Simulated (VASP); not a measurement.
# TePd (P6_3/mmc) in VASP: further runs

TePd is run at these levels: PBEsol; tasks: single point.

Everything below comes from runs of VASP 6.6.1. Logs are shortened: lines on timing, memory, paths and dates and some standing lists are left out, and cuts for length are marked.

## (1) The cell of the first run

It takes space group P6_3/mmc (No. 194, hexagonal). The conventional cell has a = 4.152 Å, b = 4.152 Å, c = 5.672 Å, α = 90.00°, β = 90.00°, γ = 120.00°. Te (site symmetry -6m2) has 6 Pd at 2.79 Å and 6 Te at 3.71 Å within 3.8 Å. Pd (site symmetry -3m) has 6 Te at 2.79 Å and 2 Pd at 2.84 Å within 3.7 Å.

## (2) Single point, PBEsol

File INCAR:

```
SYSTEM = TePd
PREC = Accurate
ENCUT = 500
EDIFF = 1E-6
ISMEAR = 0
SIGMA = 0.1
LREAL = .FALSE.
LASPH = .TRUE.
NELM = 120
ALGO = Normal
ISIF = 2
LWAVE = .FALSE.
LCHARG = .TRUE.
GGA = PS
LELF = .TRUE.
LVHAR = .TRUE.
NBANDS = 24
GGA_COMPAT = .FALSE.
```

File KPOINTS:

```
regular mesh
0
G
  15 15 10
  0 0 0
```

File POSCAR:

```
TePd
1.0
    4.1521000000      0.0000000000      0.0000000000
   -2.0760500000      3.5958240791      0.0000000000
    0.0000000000      0.0000000000      5.6719000000
Te Pd
2 2
Direct
    0.3333333333      0.6666666667      0.2500000000
    0.6666666667      0.3333333333      0.7500000000
    0.0000000000      0.0000000000      0.0000000000
    0.0000000000      0.0000000000      0.5000000000
```

Potentials or basis: VASP PAW PBE potentials, release 64 (Te, Pd).

Started as:

```sh
> cat potpaw_PBE.64/Te/POTCAR potpaw_PBE.64/Pd/POTCAR > POTCAR
> mpirun -np 1 vasp_std > vasp.out
```

OUTCAR:

```text
SYSTEM = TePd
   PREC = Accurate
   ENCUT = 500
   EDIFF = 1E-6
   ISMEAR = 0
   LREAL = .FALSE.
   LASPH = .TRUE.
   NELM = 120
   ISIF = 2
   GGA = PS

 ion  position               nearest neighbor table
   1  0.333  0.667  0.250-   3 2.79   4 2.79   3 2.79   4 2.79   3 2.79   4 2.79
   2  0.667  0.333  0.750-   3 2.79   4 2.79   3 2.79   4 2.79   3 2.79   4 2.79
   3  0.000  0.000  0.000-   1 2.79   2 2.79   2 2.79   1 2.79   2 2.79   1 2.79   4 2.84   4 2.84

   4  0.000  0.000  0.500-   1 2.79   2 2.79   2 2.79   1 2.79   2 2.79   1 2.79   3 2.84   3 2.84

  LATTYP: Found a hexagonal cell.
 ALAT       =     4.1521000000
 C/A-ratio  =     1.3660316466

  Lattice vectors:

 A1 = (   4.1521000000,   0.0000000000,   0.0000000000)
 A2 = (  -2.0760500000,   3.5958240791,   0.0000000000)
 A3 = (   0.0000000000,   0.0000000000,   5.6719000000)

Analysis of symmetry for initial positions (statically):
=====================================================================
 Subroutine PRICEL returns:
 Original cell was already a primitive cell.

 Routine SETGRP: Setting up the symmetry group for a
 hexagonal supercell.

 Subroutine GETGRP returns: Found 24 space group operations
 (whereof 12 operations were pure point group operations)
 out of a pool of 24 trial point group operations.

The static configuration has the point symmetry D_3d.
 The point group associated with its full space group is D_6h.

Analysis of symmetry for dynamics (positions and initial velocities):
=====================================================================
 Subroutine PRICEL returns:
 Original cell was already a primitive cell.

 Routine SETGRP: Setting up the symmetry group for a
 hexagonal supercell.

 Subroutine GETGRP returns: Found 24 space group operations
 (whereof 12 operations were pure point group operations)
 out of a pool of 24 trial point group operations.

The dynamic configuration has the point symmetry D_3d.
 The point group associated with its full space group is D_6h.

 Subroutine INISYM returns: Found 24 space group operations
 (whereof 12 operations are pure point group operations),
 and found     1 'primitive' translations

----------------------------------------------------------------------------------------

                                     Primitive cell

  volume of cell :      84.6827

  direct lattice vectors                    reciprocal lattice vectors
     4.152100000  0.000000000  0.000000000     0.240841984  0.139050184  0.000000000
    -2.076050000  3.595824079  0.000000000     0.000000000  0.278100368  0.000000000
     0.000000000  0.000000000  5.671900000     0.000000000  0.000000000  0.176307763

  length of vectors
     4.152100000  4.152100000  5.671900000     0.278100368  0.278100368  0.176307763

  position of ions in fractional coordinates (direct lattice)
     0.333333333  0.666666667  0.250000000
     0.666666667  0.333333333  0.750000000
     0.000000000  0.000000000  0.000000000
     0.000000000  0.000000000  0.500000000

  ion indices of the primitive-cell ions
   primitive index   ion index
                 1           1
                 2           2
                 3           3
                 4           4

----------------------------------------------------------------------------------------

 KPOINTS: regular mesh

Automatic generation of k-mesh.
 Grid dimensions read from file:
 generate k-points for:   15   15   10

 Generating k-lattice:

  Cartesian coordinates                     Fractional coordinates (reciprocal lattice)
     0.016056132  0.009270012  0.000000000     0.066666667  0.000000000  0.000000000
     0.000000000  0.018540025  0.000000000     0.000000000  0.066666667  0.000000000
     0.000000000  0.000000000  0.017630776     0.000000000  0.000000000  0.100000000

  Length of vectors
     0.018540025  0.018540025  0.017630776

  Shift w.r.t. Gamma in fractional coordinates (k-lattice)
     0.000000000  0.000000000  0.000000000

 Subroutine IBZKPT returns following result:
 ===========================================

 Found    162 irreducible k-points:

 Following reciprocal coordinates:
            Coordinates               Weight
  0.000000  0.000000  0.000000      1.000000
  0.066667  0.000000  0.000000      6.000000
  0.133333 -0.000000  0.000000      6.000000
  0.200000 -0.000000  0.000000      6.000000
  0.266667 -0.000000  0.000000      6.000000
  0.333333 -0.000000  0.000000      6.000000
[... 16 lines left out ...]
  0.333333  0.200000  0.000000     12.000000
  0.400000  0.200000  0.000000      6.000000
 [... further k-points ...]
   k-points           NKPTS =    162   k-points in BZ     NKDIM =    162   number of bands    NBANDS=     24
   number of dos      NEDOS =    301   number of ions     NIONS =      4
   total plane-waves  NPLWV =  37800
   dimension x,y,z NGX =    30 NGY =   30 NGZ =   42
   dimension x,y,z NGXF=    60 NGYF=   60 NGZF=   84
   ions per type =               2   2
   NGX,Y,Z   is equivalent  to a cutoff of  12.01, 12.01, 12.31 a.u.
   NGXF,Y,Z  is equivalent  to a cutoff of  24.02, 24.02, 24.62 a.u.
 SYSTEM =  TePd
   PREC   = accura    normal or accurate (medium, high low for compatibility)
   ISTART =      0    job   : 0-new  1-cont  2-samecut
   ICHARG =      2    charge: 1-file 2-atom 10-const
   ISPIN  =      1    spin polarized calculation?
   LNONCOLLINEAR =      F non collinear calculations
   LSORBIT =      F    spin-orbit coupling
   LASPH  =      T    aspherical Exc in radial PAW
   ENCUT  =  500.0 eV  36.75 Ry    6.06 a.u.   7.57  7.57 10.34*2*pi/ulx,y,z
   NELM   =    120;   NELMIN=  2; NELMDL= -5     # of ELM steps
   EDIFF  = 0.1E-05   stopping-criterion for ELM
   LREAL  =      F    real-space projection
   EDIFFG = 0.1E-04   stopping-criterion for IOM
   NSW    =      0    number of steps for IOM
   IBRION =     -1    ionic relax: 0-MD 1-quasi-New 2-CG
   NFREE  =      0    steps in history (QN), initial steepest desc. (CG)
   ISIF   =      2    stress and relaxation
   ISYM   =      2    0-nonsym 1-usesym 2-fastsym
   POTIM  = 0.5000    time-step for ionic-motion
   TEBEG  =    0.0;   TEEND  =   0.0 temperature during run
   PSTRESS=    0.0 pullay stress
   NELECT =      32.0000    total number of electrons
   NUPDOWN=      -1.0000    fix difference up-down
   EMIN   =  10.00;   EMAX   =-10.00  energy-range for DOS
   EFERMI =   0.00;   METHOD = LEGACY
   ISMEAR =     0;   SIGMA  =   0.10  broadening in eV -4-tet -1-fermi 0-gaus
   EFERMI_NEDOS =   21; number of points for ismear=-14 and -15
   IALGO  =     38    algorithm
   IMIX   =      4    mixing-type and parameters
     AMIX     =   0.40;   BMIX     =  1.00
     AMIX_MAG =   1.60;   BMIX_MAG =  1.00
  volume/ion in A,a.u.               =      21.17       142.87
  Fermi-wavevector in a.u.,A,eV,Ry     =   1.183568  2.236619 19.059494  1.400833
  Thomas-Fermi vector in A             =   2.319800
   LORBIT       =      0    0 simple, 1 ext, 2 COOP (PROOUT), +10 PAW based schemes
   GGA     = PS    functional components
   LHFCALC =     F    Hartree Fock is set to
   AEXX    =    0.0000 exact exchange contribution
   IVDW    =     0    specifies the selected vdW correction
   LEPSILON=     F    determine dielectric tensor
   LRPA    =     F    only Hartree local field effects (RPA)
 non-spin polarized calculation
 Gauss-broadening in eV      SIGMA  =   0.10
  energy-cutoff  :      500.00
  volume of cell :       84.68
 maximum number of plane-waves:      2174
   NGX = 15   NGY = 15   NGZ = 21

 number of electron      31.9999993 magnetization

 Free energy of the ion-electron system (eV)
  ---------------------------------------------------
  ext. energy  EPLUGINS =         0.00000000
  ---------------------------------------------------
  free energy    TOTEN  =       -20.51068851 eV

  energy without entropy =      -20.49851673  energy(sigma->0) =      -20.50460262

 E-fermi :   9.0647     XC(G=0): -11.2811

 val. band max:        9.0568321534   @ k =   0.2667   0.1333   0.3000
 cond. band min:       9.0667298350   @ k =   0.1333   0.0667   0.2000
 fundamental gap:      0.0098976817
 Fermi energy:         9.0646984434

 k-point     1 :       0.0000    0.0000    0.0000
  band No.  band energies     occupation
      1      -4.4373      2.00000
      2      -2.0510      2.00000
      3       2.5154      2.00000
      4       3.6149      2.00000
      5       3.6149      2.00000
      6       4.5641      2.00000
[... 16 lines left out ...]
     23      17.1076      0.00000
     24      17.1076      0.00000

 k-point     2 :       0.0667    0.0000    0.0000
  band No.  band energies     occupation
      1      -4.3965      2.00000
      2      -2.0656      2.00000
      3       2.5714      2.00000
      4       3.6302      2.00000
      5       3.6540      2.00000
      6       4.5512      2.00000
[... 16 lines left out ...]
     23      16.4958      0.00000
     24      16.7585      0.00000

 k-point     3 :       0.1333   -0.0000    0.0000
  band No.  band energies     occupation
      1      -4.2761      2.00000
      2      -2.1080      2.00000
      3       2.7373      2.00000
      4       3.6727      2.00000
      5       3.7665      2.00000
      6       4.4924      2.00000
[... 16 lines left out ...]
     23      15.5166      0.00000
     24      16.1263      0.00000

 k-point     4 :       0.2000   -0.0000    0.0000
  band No.  band energies     occupation
      1      -4.0832      2.00000
      2      -2.1747      2.00000
      3       3.0051      2.00000
      4       3.7313      2.00000
      5       3.9240      2.00000
      6       4.2962      2.00000
[... 16 lines left out ...]
     23      15.4927      0.00000
     24      15.7120      0.00000

 k-point     5 :       0.2667   -0.0000    0.0000
  band No.  band energies     occupation
      1      -3.8308      2.00000
      2      -2.2625      2.00000
      3       3.3570      2.00000
      4       3.7290      2.00000
      5       3.7880      2.00000
      6       4.2390      2.00000
[... 451 lines left out ...]
 k-point    22 :       0.2667    0.2000    0.0000
  band No.  band energies     occupation
      1      -3.2174      2.00000
      2      -2.4636      2.00000
      3       2.9584      2.00000
      4       3.6897      2.00000
      5       3.9190      2.00000
      6       4.2171      2.00000
[... 16 lines left out ...]
     23      16.3954      0.00000
     24      17.2507      0.00000

 k-point    23 :       0.3333    0.2000    0.0000
  band No.  band energies     occupation
      1      -2.9754      2.00000
      2      -2.5736      2.00000
      3       2.6522      2.00000
      4       3.5916      2.00000
      5       3.8963      2.00000
      6       4.4372      2.00000
[... 16 lines left out ...]
     23      16.7204      0.00000
     24      17.5569      0.00000

 k-point    24 :       0.4000    0.2000    0.0000
  band No.  band energies     occupation
      1      -2.8325      2.00000
      2      -2.6660      2.00000
      3       2.5366      2.00000
      4       3.5576      2.00000
      5       3.8915      2.00000
      6       4.4737      2.00000
[... 16 lines left out ...]
     23      16.8467      0.00000
     24      17.4439      0.00000

 [... further k-points ...]
[... 5 lines left out ...]
  --------------------------------------------------------------------------------------
  -------------------------------------------------------------------------------------
  Total       -0.2681808     -0.2681808     -0.7624035      0.0000000      0.0000000      0.0000000
  in kB       -5.0739187     -5.0739187    -14.4244956      0.0000000      0.0000000      0.0000000
  external PRESSURE =      -8.1907776 kB  Pullay stress =       0.0000000 kB

 VOLUME and BASIS-vectors are now :
 -----------------------------------------------------------------------------
  energy-cutoff  :      500.00
  volume of cell :       84.68
      direct lattice vectors                 reciprocal lattice vectors
     4.152100000  0.000000000  0.000000000     0.240841984  0.139050184  0.000000000
    -2.076050000  3.595824079  0.000000000     0.000000000  0.278100368  0.000000000
     0.000000000  0.000000000  5.671900000     0.000000000  0.000000000  0.176307763

 POSITION                                       TOTAL-FORCE (eV/Angst)
 -----------------------------------------------------------------------------------
     -0.00000      2.39722      1.41797        -0.000000      0.000000      0.000000
      2.07605      1.19861      4.25392         0.000000     -0.000000      0.000000
      0.00000      0.00000      0.00000         0.000000      0.000000      0.000000
      0.00000      0.00000      2.83595         0.000000      0.000000      0.000000
 -----------------------------------------------------------------------------------
    total drift:                               -0.000000      0.000000     -0.000000

  FREE ENERGIE OF THE ION-ELECTRON SYSTEM (eV)
  ---------------------------------------------------
  free  energy   TOTEN  =       -20.5106885077 eV

  energy  without entropy=      -20.4985167327  energy(sigma->0) =      -20.50460262
```

Wall time 6.2 min (1 thread of Oxide Virtual Turin-like, shared host); peak memory 0.36 GiB.

Results:

* Free energy: -20.5107 eV
* Pressure: -0.8 GPa
* Band gap on the k mesh: zero (bands 16 and 17 overlap by 1.41 eV)

Levels at points of the mesh, in eV from the Fermi level:
| k point | band 14 | band 15 | band 16 | band 17 | band 18 | band 19 |
| --- | --- | --- | --- | --- | --- | --- |
| (0.00, 0.00, 0.00) | -1.09 | -0.26 | 0.49 | 1.80 | 1.80 | 2.29 |
| (0.00, 0.00, 0.50) | -1.85 | 0.86 | 0.86 | 0.86 | 0.86 | 4.44 |

Caveat: the PAW data sets were made with another functional, which shifts forces and pressure a little; spin-orbit coupling is left out, which moves the levels of the heavy elements.

## (3) Single point, PBEsol

File INCAR:

```
PREC = Accurate
ENCUT = 500
EDIFF = 1E-6
ISMEAR = 0
SIGMA = 0.1
LREAL = False
LASPH = True
NELM = 120
ALGO = Normal
ISIF = 2
LWAVE = False
LCHARG = False
GGA = PS
NBANDS = 24
GGA_COMPAT = False
```

File KPOINTS:

```
regular mesh
0
Gamma
  21 21 12
```

POSCAR is that of step 2.

Potentials or basis: VASP PAW PBE potentials, release 64 (Te, Pd).

Started as:

```sh
> cat potpaw_PBE.64/Te/POTCAR potpaw_PBE.64/Pd/POTCAR > POTCAR
> mpirun -np 1 vasp_std > vasp.out
```

Wall time 14 min (1 thread of Oxide Virtual Turin-like, shared host); peak memory 0.6 GiB.

The run converged. Its results:

```
Free energy            : -20.5111 eV
Pressure               : -0.8 GPa
Band gap on the k mesh : zero (bands 16 and 17 overlap by 1.42 eV)
```

Stress tensor (GPa, compression positive):
```
-0.50  0.00  0.00
 0.00 -0.50  0.00
 0.00  0.00 -1.47
```

Levels at points of the mesh, in eV from the Fermi level:
| k point | band 14 | band 15 | band 16 | band 17 | band 18 | band 19 |
| --- | --- | --- | --- | --- | --- | --- |
| (0.00, 0.00, 0.00) | -1.10 | -0.27 | 0.48 | 1.79 | 1.79 | 2.28 |
| (0.00, 0.00, 0.50) | -1.86 | 0.85 | 0.85 | 0.85 | 0.85 | 4.43 |

Caveat: the PAW data sets were made with another functional, which shifts forces and pressure a little; spin-orbit coupling is left out, which moves the levels of the heavy elements.
